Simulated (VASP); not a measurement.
Here is a VASP 6.6.1 calculation.

The input INCAR:

```
PREC     = Accurate       # precision mode
ENCUT    = 520            # plane-wave cutoff, eV
EDIFF    = 1E-6           # SCF threshold, eV
ISMEAR   = 1              # smearing method
SIGMA    = 0.15           # smearing width, eV
LREAL    = False          # projectors in reciprocal space
LASPH    = True           # aspherical terms in the spheres
NELM     = 100            # most SCF steps
ALGO     = Normal         # electronic algorithm
ISIF     = 2              # what is computed and relaxed
LWAVE    = False          # write WAVECAR
LCHARG   = False          # write CHGCAR
GGA      = PE             # functional
NBANDS   = 24             # bands
```

The input KPOINTS:

```
regular mesh
0
Gamma
  3 3 3
```

Contents of POSCAR:

```
MgSi2P4
1.0
    0.0000000000      5.7294450000      0.0000002800
    5.7294450000      0.0000000000      0.0000002800
    2.8647227500      2.8647227500     -5.0492007200
P Si Mg
4 2 1
Direct
    0.6473645261      0.1092738384      0.2657159591
    0.8895471350      0.9161451737      0.7346601396
    0.0840148470      0.6278200498      0.2658894494
    0.3729950161      0.3517611968      0.7348765495
   -0.0013713705      0.0014172067     -0.0001067496
    0.7490956086      0.2518554746      0.4990255726
    0.4982937484      0.5012383617      0.0005460824
```

Potentials or basis: VASP PAW PBE potentials, release 64 (P, Si, Mg).

Launch:

```console
$ cat potpaw_PBE.64/P/POTCAR potpaw_PBE.64/Si/POTCAR potpaw_PBE.64/Mg/POTCAR > POTCAR
$ mpirun -np 1 vasp_std > vasp.out
```

Task: Estimate the pressure.

Result: -2.8 GPa.

Task: Predict the largest force.

Result: 0.025 eV/Å.

Task: Predict the band gap on the k mesh.

Result: None (metal or under the smearing width).

Stress tensor (GPa, compression positive):
```
-2.46  0.02  0.00
 0.02 -2.46  0.00
 0.00  0.00 -3.39
```

Caveat: the k mesh is coarse (spacing up to 0.42 Å⁻¹), so the values aren't converged.

The PBE single point behind this (7 atoms in its input) took 43 s on one MPI rank of AMD EPYC 9R45 (Zen 5). The host was shared with other jobs, which can slow a run.
